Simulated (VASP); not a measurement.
The system is CsMg3.

```
Cs Mg
1.0
     3.75260    0.00000    0.00000
     0.00000    4.90076    0.00000
     0.00000    0.00000    8.43452
Cs Mg
1 3
Cartesian
  1.8763 0.0000 1.1605
  1.8763 2.4504 6.3178
  0.0000 2.4504 3.7886
  0.0000 0.0000 5.6021
```

The cell comes from a database or a generator and needn't be the stable form of this composition.

* Program: VASP 6.6.1
* Task: relaxation of cell and atoms
* Functional: SCAN
* Potentials or basis: VASP PAW PBE potentials, release 64 (Cs_sv, Mg)
* Cutoff: 600 eV
* k mesh: 5 × 5 × 3
* Occupations: fermi-dirac, width 0.05 eV
* Spin: no spin polarisation

At the start: pressure -0.3 GPa; volume 38.78 Å³/atom.

Task: Where does the relaxation end?

Result: Over 4 steps the energy falls by 11.1 meV/atom and the volume is 37.72 Å³/atom (-2.7 %); space group Pmm2 (No. 25, to 0.05 Å).

The path:
```csv
step,energy change (eV),largest force (eV/Å),pressure (GPa),volume (Å³)
1,0.0000,0.0903,-0.28,155.12
2,-0.0262,0.0564,-0.21,153.55
3,-0.0440,0.0163,-0.06,151.27
4,-0.0443,0.0166,-0.03,150.89
```

Final structure:
```xyz
4
Lattice="3.5760 0.0000 0.0000 0.0000 4.9936 0.0000 0.0000 0.0000 8.4497" Properties=species:S:1:pos:R:3 pbc="T T T"
Cs    1.7880    0.0000    1.1619
Mg    1.7880    2.4968    6.3176
Mg    0.0000    2.4968    3.7997
Mg    0.0000    0.0000    5.6202
```

Caveat: the PAW data sets were made with another functional, which shifts forces and pressure a little.

The SCAN cell relaxation behind this (4 atoms in its input) took 7.6 min (wall time) on one MPI rank of Intel Xeon 6975P-C (Granite Rapids). Command: `mpirun -np 1 vasp_std > vasp.out`. The host was shared with other jobs.
